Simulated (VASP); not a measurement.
# Sn: convergence, Mössbauer parameters

Sn, I4_1/amd (no. 141), 2 atoms in the cell. PBE, Moessbauer parameters; PAW potentials Sn_d (PBE set). VASP 6.6.1.

Wanted: quadrupole splitting within 0.02 mm/s.

POSCAR:
```
Sn
1.0
   -2.9401404553      2.9401404553      1.5993019889
    2.9401404553     -2.9401404553      1.5993019889
    2.9401404553      2.9401404553     -1.5993019889
Sn
2
Direct
    0.0000000000      0.0000000000      0.0000000000
    0.7500000000      0.2500000000      0.5000000000
```

The series start from ENCUT (eV): 400; k mesh: 16 × 16 × 16; EDIFF (eV): 1e-7; SIGMA (eV): 0.1; ALGO: Normal; LREAL: no. Each series keeps the choices made before it, and each single choice may use up half of a tolerance.

## ENCUT (eV)

| ENCUT (eV) | Quadrupole splitting, largest deviation (mm/s) | SCF iterations | Time (s) |
|---|---|---|---|
| 250 | 0.000 | 13 | 18 |
| 300 | 0.000 | 11 | 35 |
| 400 | 0.000 | 11 | 47 |
| 450 | 0.000 | 11 | 45 |
| 500 | 0.000 | 11 | 46 |
| 600 (reference) | 0.000 | 11 | 78 |

## k mesh

| k mesh | Quadrupole splitting, largest deviation (mm/s) | SCF iterations | Time (s) |
|---|---|---|---|
| 7 × 7 × 7 | 0.065 | 11 | 3.2 |
| 9 × 9 × 9 | 0.000 | 13 | 5.1 |
| 11 × 11 × 11 | 0.004 | 11 | 6.5 |
| 14 × 14 × 14 | 0.029 | 13 | 12 |
| 16 × 16 × 16 | 0.019 | 13 | 18 |
| 19 × 19 × 19 | 0.026 | 13 | 28 |
| 23 × 23 × 23 (reference) | 0.000 | 13 | 49 |

## EDIFF (eV)

| EDIFF (eV) | Quadrupole splitting, largest deviation (mm/s) | SCF iterations | Time (s) |
|---|---|---|---|
| 0.0001 | 0.001 | 9 | 40 |
| 1e-5 | 0.001 | 9 | 36 |
| 1e-6 | 0.000 | 10 | 45 |
| 1e-7 | 0.000 | 13 | 49 |
| 1e-8 (reference) | 0.000 | 14 | 54 |

## SIGMA (eV)

| SIGMA (eV) | Quadrupole splitting, largest deviation (mm/s) | SCF iterations | Time (s) |
|---|---|---|---|
| 0.3 | 0.003 | 9 | 36 |
| 0.2 | 0.004 | 9 | 37 |
| 0.1 | 0.003 | 9 | 40 |
| 0.05 (reference) | 0.000 | 9 | 36 |

These runs use the 23 × 23 × 23 mesh.

## ALGO

| ALGO | Quadrupole splitting, largest deviation (mm/s) | SCF iterations | Time (s) |
|---|---|---|---|
| Normal | 0.000 | 9 | 36 |
| Fast | 0.002 | 9 | 38 |
| All | 0.001 | 11 | 43 |

## LREAL

| LREAL | Quadrupole splitting, largest deviation (mm/s) | SCF iterations | Time (s) |
|---|---|---|---|
| no | 0.000 | 9 | 36 |
| Auto | 0.000 | 9 | 68 |

## Question

The rows run from the loosest to the tightest (no order: ALGO, LREAL). For each series: choose the loosest value from which every tighter one stays within half of the tolerance; where there is no order, keep the first row unless others stay within half of the tolerance and take at least 30 % less time, and then take the fastest.

## Answer

- ENCUT (eV): 250
- k mesh: 23 × 23 × 23, the tightest run, since the next looser one is off by more than half of the tolerance (convergence isn't shown beyond it)
- EDIFF (eV): 0.0001
- SIGMA (eV): 0.3
- ALGO: Normal
- LREAL: no

## All choices together

| Input | Quadrupole splitting, largest deviation (mm/s) | Time (s) |
|---|---|---|
| defaults, on a 14 × 14 × 14 mesh (naive) | 0.028 | 7.3 |
| chosen settings | 0.003 | 36 |
| reference settings throughout | 0.000 | 198 |

The chosen settings stay within the tolerance of the reference run, but the reference itself isn't shown to be converged in: k mesh.

Values of the reference run: Quadrupole splitting: -0.3122, -0.3122 mm/s.

## The input

INCAR:
```
SYSTEM = Sn
  ALGO = Normal
  EDIFF = 1E-4
  ENCUT = 250
  GGA = PE
  ISMEAR = 1
  KPAR = 2
  LASPH = .TRUE.
  LCHARG = .FALSE.
  LEFG = .TRUE.
  LREAL = .FALSE.
  LWAVE = .FALSE.
  NELM = 120
  PREC = Accurate
  QUAD_EFG = -132
  SIGMA = 0.3
```

KPOINTS:
```
Automatic mesh
0
Gamma
  23 23 23
  0 0 0
```

Commands:
```
cat potpaw_PBE.64/Sn_d/POTCAR > POTCAR
mpirun -np 2 vasp_std > vasp.out
```

The chosen input took VASP 6.6.1 36 s on 2 cores (Intel Xeon 6975P-C (Granite Rapids)), a shared host.

## An input that fails: one k point for a small cell

It runs to its end, but against the unchanged starting input it is off by 6.976 mm/s in the quadrupole splitting.

k mesh: 16 × 16 × 16 becomes 1 × 1 × 1.

Changes against the starting input:
```
- KPAR = 2
```
